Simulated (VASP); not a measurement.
# Interstitial C in a supercell of ZrN, part 5 of 6

Wanted: what interstitial C costs in ZrN and how the lattice relaxes round it. The start is a cell from a database of measured crystal structures.

VASP 6.6.1, plane waves and PAW; the level of theory is named at each step.

So far. Step 6 (Reference Zr): The run ended after 5 ionic steps, 0.001 eV below its first step, once forces and stress met EDIFFG = -0.02. Step 6 (Reference Zr): Energy at zero smearing: -17.04295 eV.

The database entry behind the starting cell differs from later determinations by our own check (an axis about 0.5 % long against later determinations), so it need not match the best structure at ambient conditions.

**7. The defect cell**

This step: PBE; plane waves and PAW (Zr_sv, N, C) (VASP 6.6.1).

System of this step: Zr12CN12. The cell holds 25 atoms: 12 Zr, 12 N and 1 C. Its edges and angles: a = 6.502 Å, b = 6.502 Å, c = 9.753 Å, α = 60.0°, β = 60.0°, γ = 60.0°. It derives from ZrN. Nearest the centre at fractional (0.125, 0.125, 0.083): C25 at 0.00 Å, N13 at 1.99 Å, Zr3 at 1.99 Å, N16 at 1.99 Å, N19 at 1.99 Å, Zr7 at 1.99 Å, Zr4 at 1.99 Å, N14 at 1.99 Å.

The host is treated as a metal, since its gap is under 0.3 eV or closed. The run keeps 2 symmetry operations, which cuts the number of k-points but bars distortions that break them. The atoms relax at the host's fixed cell.

File INCAR:

```
SYSTEM = Zr12CN12
PREC = Normal
ENCUT = 400
EDIFF = 1E-05
NELM = 120
ISMEAR = 1
SIGMA = 0.2
LREAL = Auto
ALGO = Fast
GGA = PE
LORBIT = 11
LWAVE = .FALSE.
LCHARG = .TRUE.
KPAR = 4
IBRION = 2
NSW = 50
ISIF = 2
EDIFFG = -0.03
POTIM = 0.4
MAXMIX = 40
ISYM = 2
```

File POSCAR:

```
Zr12CN12
1.0
    0.0000000000      4.5973872542      4.5973872542
    4.5973872542      0.0000000000      4.5973872542
    6.8960808813      6.8960808813      0.0000000000
Zr N C
12 12 1
Direct
    0.2500000000      0.2500000000      0.1666666700
    0.2500000000      0.2500000000      0.5000000000
    0.2500000000      0.2500000000      0.8333333300
    0.2500000000      0.7500000000      0.1666666700
    0.2500000000      0.7500000000      0.5000000000
    0.2500000000      0.7500000000      0.8333333300
    0.7500000000      0.2500000000      0.1666666700
    0.7500000000      0.2500000000      0.5000000000
    0.7500000000      0.2500000000      0.8333333300
    0.7500000000      0.7500000000      0.1666666700
    0.7500000000      0.7500000000      0.5000000000
    0.7500000000      0.7500000000      0.8333333300
    0.0000000000      0.0000000000      0.0000000000
    0.0000000000      0.0000000000      0.3333333300
    0.0000000000      0.0000000000      0.6666666700
    0.0000000000      0.5000000000      0.0000000000
    0.0000000000      0.5000000000      0.3333333300
    0.0000000000      0.5000000000      0.6666666700
    0.5000000000      0.0000000000      0.0000000000
    0.5000000000      0.0000000000      0.3333333300
    0.5000000000      0.0000000000      0.6666666700
    0.5000000000      0.5000000000      0.0000000000
    0.5000000000      0.5000000000      0.3333333300
    0.5000000000      0.5000000000      0.6666666700
    0.1250000000      0.1250000000      0.0833333300
```

File KPOINTS:

```
Automatic mesh
0
Gamma
4 4 3
0 0 0
```

The projector-augmented-wave data sets are Zr_sv, N and C (PBE family, release 64).

Started as:

```
> mpirun -np 4 vasp_std
```

The log of the run:

```text
[banner, memory and clock lines left out]
running    4 mpi-ranks, on    1 nodes
 distrk:  each k-point on    1 cores,    4 groups
 distr:  one band on    1 cores,    1 groups

 POSCAR found type information on POSCAR ZrN C
 POSCAR found :  3 types and      25 ions
 LDA part: xc-table for (Slater+PW92), standard interpolation
 [... a notice as in an earlier step ...]

 POSCAR, INCAR and KPOINTS ok, starting setup
 FFT: planning ... GRIDC
 FFT: planning ... GRID_SOFT
 FFT: planning ... GRID
 WAVECAR not read
 entering main loop
       N       E                     dE             d eps       ncg     rms          rms(c)
DAV:   1     0.188240862129E+04    0.18824E+04   -0.97460E+04  4216   0.142E+03
DAV:   2    -0.869202040481E+02   -0.19693E+04   -0.19025E+04  4876   0.455E+02
DAV:   3    -0.277838260970E+03   -0.19092E+03   -0.18843E+03  6032   0.121E+02
DAV:   4    -0.291621019607E+03   -0.13783E+02   -0.13752E+02  6384   0.278E+01
DAV:   5    -0.292357960220E+03   -0.73694E+00   -0.73664E+00  5864   0.557E+00    0.830E+01
RMM:   6    -0.246727401637E+03    0.45631E+02   -0.24095E+02  4446   0.314E+01    0.368E+01
RMM:   7    -0.248565738178E+03   -0.18383E+01   -0.51491E+01  5510   0.149E+01    0.234E+01
RMM:   8    -0.245081628397E+03    0.34841E+01   -0.12859E+01  5715   0.684E+00    0.957E+00
RMM:   9    -0.245310332633E+03   -0.22870E+00   -0.46552E+00  5701   0.420E+00    0.301E+00
RMM:  10    -0.245263666173E+03    0.46666E-01   -0.15665E+00  5997   0.251E+00    0.126E+00
RMM:  11    -0.245344991350E+03   -0.81325E-01   -0.82173E-01  6796   0.151E+00    0.125E+00
RMM:  12    -0.245339590762E+03    0.54006E-02   -0.29929E-01  6015   0.118E+00    0.431E-01
RMM:  13    -0.245348427961E+03   -0.88372E-02   -0.10974E-01  7204   0.659E-01    0.236E-01
RMM:  14    -0.245352250930E+03   -0.38230E-02   -0.41978E-02  7438   0.364E-01    0.103E-01
RMM:  15    -0.245353886280E+03   -0.16354E-02   -0.18762E-02  7410   0.226E-01    0.990E-02
RMM:  16    -0.245354510036E+03   -0.62376E-03   -0.79005E-03  7487   0.162E-01    0.355E-02
WARNING in EDDRMM: call to ZHEGV failed, returncode =   6  3     42
RMM:  17    -0.245354953933E+03   -0.44390E-03   -0.45368E-03  7173   0.101E-01    0.154E-02
WARNING in EDDRMM: call to ZHEGV failed, returncode =   8  4     43
WARNING in EDDRMM: call to ZHEGV failed, returncode =   8  4     13
WARNING in EDDRMM: call to ZHEGV failed, returncode =   8  4     23
RMM:  18    -0.245355118086E+03   -0.16415E-03   -0.16910E-03  6606   0.681E-02    0.119E-02
RMM:  19    -0.245355191502E+03   -0.73416E-04   -0.80167E-04  6439   0.446E-02    0.128E-02
RMM:  20    -0.245355224606E+03   -0.33104E-04   -0.35012E-04  5634   0.310E-02    0.842E-03
RMM:  21    -0.245355242894E+03   -0.18288E-04   -0.19329E-04  4961   0.217E-02    0.468E-03
RMM:  22    -0.245355249556E+03   -0.66624E-05   -0.92841E-05  4195   0.163E-02
   1 F= -.24535525E+03 E0= -.24535666E+03  d E =-.245355E+03
 curvature:   0.00 expect dE= 0.000E+00 dE for cont linesearch  0.000E+00
 trial: gam= 0.00000 g(F)=  0.306E+01 g(S)=  0.000E+00 ort = 0.000E+00 (trialstep = 0.100E+01)
 search vector abs. value=  0.306E+01
 bond charge predicted
       N       E                     dE             d eps       ncg     rms          rms(c)
DAV:   1    -0.245912709704E+03   -0.55747E+00   -0.49790E+02  4216   0.738E+01    0.861E+00
RMM:   2    -0.251356061176E+03   -0.54434E+01   -0.31817E+01  4724   0.190E+01    0.281E+01
RMM:   3    -0.247315590822E+03    0.40405E+01   -0.15293E+01  4385   0.170E+01    0.178E+01
RMM:   4    -0.252306026608E+03   -0.49904E+01   -0.16220E+01  4613   0.182E+01    0.355E+01
RMM:   5    -0.246949286432E+03    0.53567E+01   -0.81960E+00  4316   0.121E+01    0.445E+00
RMM:   6    -0.247119536508E+03   -0.17025E+00   -0.24214E+00  6079   0.523E+00    0.372E+00
RMM:   7    -0.247143414603E+03   -0.23878E-01   -0.32795E-01  6092   0.154E+00    0.377E+00
RMM:   8    -0.247204673355E+03   -0.61259E-01   -0.39562E-01  5288   0.253E+00    0.463E+00
RMM:   9    -0.247115145978E+03    0.89527E-01   -0.17790E-01  5266   0.159E+00    0.143E+00
RMM:  10    -0.247120805266E+03   -0.56593E-02   -0.11538E-01  6140   0.950E-01    0.110E+00
RMM:  11    -0.247122819258E+03   -0.20140E-02   -0.27430E-02  7233   0.318E-01    0.914E-01
RMM:  12    -0.247123749986E+03   -0.93073E-03   -0.11536E-02  6194   0.333E-01    0.518E-01
RMM:  13    -0.247123537094E+03    0.21289E-03   -0.56859E-03  6296   0.193E-01    0.330E-01
RMM:  14    -0.247123360827E+03    0.17627E-03   -0.30537E-03  6863   0.123E-01    0.869E-02
RMM:  15    -0.247123466172E+03   -0.10535E-03   -0.11645E-03  7299   0.646E-02    0.944E-02
RMM:  16    -0.247123467914E+03   -0.17424E-05   -0.70742E-04  7137   0.631E-02    0.453E-02
RMM:  17    -0.247123510130E+03   -0.42215E-04   -0.49727E-04  6990   0.498E-02    0.853E-02
RMM:  18    -0.247123521746E+03   -0.11616E-04   -0.16548E-04  5730   0.246E-02    0.825E-02
RMM:  19    -0.247123527566E+03   -0.58194E-05   -0.66906E-05  4387   0.167E-02
   2 F= -.24712353E+03 E0= -.24712312E+03  d E =-.176828E+01
[...]
WARNING in EDDRMM: call to ZHEGV failed, returncode =   6  3     63
[... from here on, the cycles between the ionic steps are left out ...]
   3 F= -.24719125E+03 E0= -.24719013E+03  d E =-.183600E+01
[...]
WARNING in EDDRMM: call to ZHEGV failed, returncode =   8  4     87
[...]
WARNING in EDDRMM: call to ZHEGV failed, returncode =   8  4     22
WARNING in EDDRMM: call to ZHEGV failed, returncode =   8  4     32
   4 F= -.24746184E+03 E0= -.24746000E+03  d E =-.270584E+00
[...]
WARNING in EDDRMM: call to ZHEGV failed, returncode =   8  4     45
   5 F= -.24746566E+03 E0= -.24746373E+03  d E =-.274411E+00
[...]
WARNING in EDDRMM: call to ZHEGV failed, returncode =   8  4     63
[...]
WARNING in EDDRMM: call to ZHEGV failed, returncode =   8  4     35
[...]
WARNING in EDDRMM: call to ZHEGV failed, returncode =   8  4     44
   6 F= -.24750059E+03 E0= -.24749863E+03  d E =-.349214E-01
[...]
WARNING in EDDRMM: call to ZHEGV failed, returncode =   8  4     58
   7 F= -.24750072E+03 E0= -.24749876E+03  d E =-.350509E-01
[...]
WARNING in EDDRMM: call to ZHEGV failed, returncode =   8  4     53
   8 F= -.24750765E+03 E0= -.24750609E+03  d E =-.693867E-02
[...]
WARNING in EDDRMM: call to ZHEGV failed, returncode =   8  4     48
   9 F= -.24751014E+03 E0= -.24750897E+03  d E =-.942352E-02
[...]
WARNING in EDDRMM: call to ZHEGV failed, returncode =   6  3     63
[...]
WARNING in EDDRMM: call to ZHEGV failed, returncode =   6  3     52
  10 F= -.24751277E+03 E0= -.24751181E+03  d E =-.262684E-02
  11 F= -.24751288E+03 E0= -.24751197E+03  d E =-.273783E-02
 curvature:  -1.15 expect dE=-0.179E-02 dE for cont linesearch -0.600E-06
 trial: gam= 0.45312 g(F)=  0.155E-02 g(S)=  0.000E+00 ort = 0.495E-04 (trialstep = 0.137E+01)
 search vector abs. value=  0.256E-02
 bond charge predicted
       N       E                     dE             d eps       ncg     rms          rms(c)
DAV:   1    -0.247513457844E+03   -0.58454E-03   -0.63143E-01  4384   0.284E+00    0.189E-01
RMM:   2    -0.247514038519E+03   -0.58067E-03   -0.10039E-02  4655   0.372E-01    0.105E-01
RMM:   3    -0.247514209788E+03   -0.17127E-03   -0.27881E-03  5917   0.126E-01    0.894E-02
RMM:   4    -0.247514177001E+03    0.32786E-04   -0.89661E-04  6070   0.650E-02    0.569E-02
RMM:   5    -0.247514187007E+03   -0.10006E-04   -0.26608E-04  5801   0.325E-02    0.456E-02
RMM:   6    -0.247514181581E+03    0.54262E-05   -0.13804E-04  5122   0.218E-02    0.272E-02
WARNING in EDDRMM: call to ZHEGV failed, returncode =   6  3     43
RMM:   7    -0.247514184596E+03   -0.30149E-05   -0.42227E-05  3794   0.133E-02
  12 F= -.24751418E+03 E0= -.24751340E+03  d E =-.130753E-02
 trial-energy change:   -0.001308  1 .order   -0.001258   -0.002147   -0.000369
 step:   1.6035(harm=  1.6501)  dis= 0.00656  next Energy=  -247.514217 (dE=-0.134E-02)
 reached required accuracy - stopping structural energy minimisation
```

It took 27 min on 4 MPI ranks of Intel Xeon Platinum 8488C (Sapphire Rapids), shared host; peak memory 1.8 GiB; 1.8 h of CPU time.

OUTCAR, selected parts (step 7):

```text
   k-points           NKPTS =     17   k-points in BZ     NKDIM =     17   number of bands    NBANDS=    124

   NELECT =     208.0000    total number of electrons

 E-fermi :  11.9182

 k-point     1 :       0.0000    0.0000    0.0000
  band No.  band energies     occupation
    ...
    101      10.3141      2.00000
    102      10.3370      2.00000
    103      10.4750      2.00000
    104      10.8695      2.00000
    105      11.9329      0.87621
    106      12.5770     -0.00003
    107      12.7691     -0.00000
    108      12.7697     -0.00000
    109      13.1322     -0.00000
    110      13.3330     -0.00000
    ...

  Total       13.7834290     13.7834290     13.6948812     -0.0837738      0.5632789      0.5632789
  in kB       75.7553555     75.7553555     75.2686861     -0.4604310      3.0958475      3.0958476
  external PRESSURE =      75.5931323 kB  Pullay stress =       0.0000000 kB

 POSITION                                       TOTAL-FORCE (eV/Angst)
 -----------------------------------------------------------------------------------
      2.32319      2.32319      2.32562         0.009684      0.009684      0.020206
      4.60841      4.60841      2.28599         0.016536      0.016536     -0.013411
      6.88984      6.88984      2.30293         0.006129      0.006129     -0.000760
      4.56945      2.32927      4.56711        -0.009702      0.007817     -0.008124
      6.88618      4.60451      4.60383         0.008717     -0.000989     -0.013054
      9.19649      6.88922      4.60099        -0.002274     -0.012842      0.009369
      2.32927      4.56945      4.56711         0.007817     -0.009702     -0.008124
      4.60451      6.88618      4.60383        -0.000989      0.008717     -0.013054
      6.88922      9.19649      4.60099        -0.012842     -0.002274      0.009369
      4.58676      4.58676      6.90487        -0.006356     -0.006356     -0.002181
      6.89112      6.89112      6.88717         0.004608      0.004608      0.011295
      9.19115      9.19115      6.91351        -0.009976     -0.009976      0.011868
     11.34050     11.34050      9.08229         0.004572      0.004572      0.007951
      7.06711      7.06711      9.02233        -0.005074     -0.005074      0.002952
      4.58646      4.58646      0.00898         0.004850      0.004850     -0.006287
      9.30920     11.34390      7.05294        -0.010826      0.003312     -0.000772
      4.60525      6.90495      6.88332         0.009786     -0.014106     -0.003278
      6.88764      4.59574      2.30586         0.002791     -0.001387      0.000352
     11.34390      9.30920      7.05294         0.003312     -0.010826     -0.000772
      6.90495      4.60525      6.88332        -0.014106      0.009786     -0.003278
      4.59574      6.88764      2.30586        -0.001387      0.002791      0.000352
      9.17513      9.17513      4.61897        -0.008894     -0.008894     -0.000112
      4.60752      4.60752      4.59017         0.004550      0.004550      0.011996
      6.89595      6.89595      4.59463        -0.010432     -0.010432      0.003337
      1.17556      1.17556      1.11583         0.009506      0.009506     -0.015838
 -----------------------------------------------------------------------------------
    total drift:                                0.007778      0.007778     -0.008130

  FREE ENERGIE OF THE ION-ELECTRON SYSTEM (eV)
  ---------------------------------------------------
  free  energy   TOTEN  =      -247.5141845957 eV

  energy  without entropy=     -247.5118212315  energy(sigma->0) =     -247.51339681

[... 6 parts as in an earlier step ...]

[... 11 further parts left out ...]
```

The run keeps the 2 symmetry operations of its start, so it cannot find a distortion of lower symmetry.

The steps of the relaxation:

```tsv
step	energy less that of the first step (eV)	largest force (eV/Å)
1	0.0000	3.9432
2	-1.7683	1.4457
3	-1.8360	1.5298
4	-2.1066	0.4785
5	-2.1104	0.4634
6	-2.1453	0.2257
7	-2.1455	0.2448
8	-2.1524	0.1417
9	-2.1549	0.2143
10	-2.1575	0.1074
11	-2.1576	0.1240
12	-2.1589	0.0270
```

The atoms that moved most (Å):

```tsv
atom	dx	dy	dz	length
N14	0.171	0.171	-0.172	0.297
N16	0.114	-0.150	0.157	0.245
N19	-0.150	0.114	0.157	0.245
N13	-0.153	-0.153	-0.112	0.244
Zr7	0.031	-0.028	-0.030	0.051
Zr4	-0.028	0.031	-0.030	0.051
C25	0.026	0.026	-0.034	0.050
Zr1	0.024	0.024	0.027	0.044
```

The relaxed structure:

```xyz
25
Lattice="0.0000 4.5974 4.5974 4.5974 0.0000 4.5974 6.8961 6.8961 0.0000" Properties=species:S:1:pos:R:3 pbc="T T T"
Zr    2.3232    2.3232    2.3256
Zr    4.6084    4.6084    2.2860
Zr    6.8898    6.8898    2.3029
Zr    4.5694    2.3293    4.5671
Zr    6.8862    4.6045    4.6038
Zr    9.1965    6.8892    4.6010
Zr    2.3293    4.5694    4.5671
Zr    4.6045    6.8862    4.6038
Zr    6.8892    9.1965    4.6010
Zr    4.5868    4.5868    6.9049
Zr    6.8911    6.8911    6.8872
Zr    9.1911    9.1911    6.9135
N    -0.1530   -0.1530   -0.1125
N     2.4697    2.4697   -0.1724
N     4.5865    4.5865    0.0090
N     2.4131   -0.1496    2.4556
N     4.6053    2.3076    2.2859
N     6.8876    4.5957    2.3059
N    -0.1496    2.4131    2.4556
N     2.3076    4.6053    2.2859
N     4.5957    6.8876    2.3059
N     2.2791    2.2791    4.6190
N     4.6075    4.6075    4.5902
N     6.8960    6.8960    4.5946
C     1.1756    1.1756    1.1158
```

This step gave:

```yaml
electronic_cycles: 136
electrons: 208
free_energy_toten: -247.5142 eV
energy_at_zero_smearing: -247.5134 eV
fermi_energy: 11.92 eV
```

Valence density in the ac plane at fractional y = 0.125, through the centre, with atoms of C within 0.45 Å of it. It is the smooth field of the valence electrons, not physical close to the nuclei.

Ten even steps from '0' (0.1 e/Å³) to '9' (2.1 e/Å³), each cell a mean:
```
211221113421111233
211243112332343233
111378411122378522
000269830000269831
000014531000024531
000001210000001210
000000121000000121
200000234200000234
421111145421111135
321343223321243223
111389521111378411
000259830000159730
000014530000014530
000001210000001221
000000121000001222
100000233200000133
210011135421110122
101243223321343101
111379521111388411
332259831000269632
576434431000024433
477741110000001111
257741011000000111
113531112210000121
```
Columns run along a (6.5 Å), rows up along c (9.8 Å). Atoms in or near the plane, at fractional coordinates: C at (0.12, 0.09).

The run ended after 12 ionic steps, 2.159 eV below its first step, once the forces on the free atoms met EDIFFG = -0.03.

After the relaxation C lies 0.05 Å from the centre of its site, and its nearest atoms are 4 Zr and 4 N at 2.02 to 2.25 Å.

**8. Formation energies**

This step: point defect, PBE; plane waves and PAW (VASP 6.6.1).

Derived from the runs above.

This step gave:

```
formation energy of the neutral defect : 6.031 eV
host formation enthalpy                : -1.773 eV/atom
```

Formation energy:

```tsv
formation energy (eV)	largest move (Å)
6.031	0.2971
```

The formation energy is the energy of the relaxed defect cell less that of the perfect cell, with each removed atom booked to its reference and each added atom taken from it.

References, in eV an atom: C -9.099 (crystal Fd-3m), N -8.304 (N2 molecule) and Zr -8.521 (crystal P6_3/mmc). They were run at the supercell's cutoff and functional, without U, and count both elements from their own phases.

(Continued in part 6 of 6.)

[Lines on the potential files, build, host, timing and source positions are cut from VASP's logs without a mark.]

[Logs are printed without paths, hosts, clocks, repeated set-up lines and the standing remarks that a program may print on its own settings, such as how far it seeks lower states.]

[Hosts, paths, dates, database ids (printed as entryN), source tags and the programs' standing remarks are cut or masked in the printed files.]

[In band tables of VASP the shares of atoms and orbitals are scaled to a sum of 1 inside the atoms' spheres.]

[Runs that stopped without an error message from VASP are left out.]
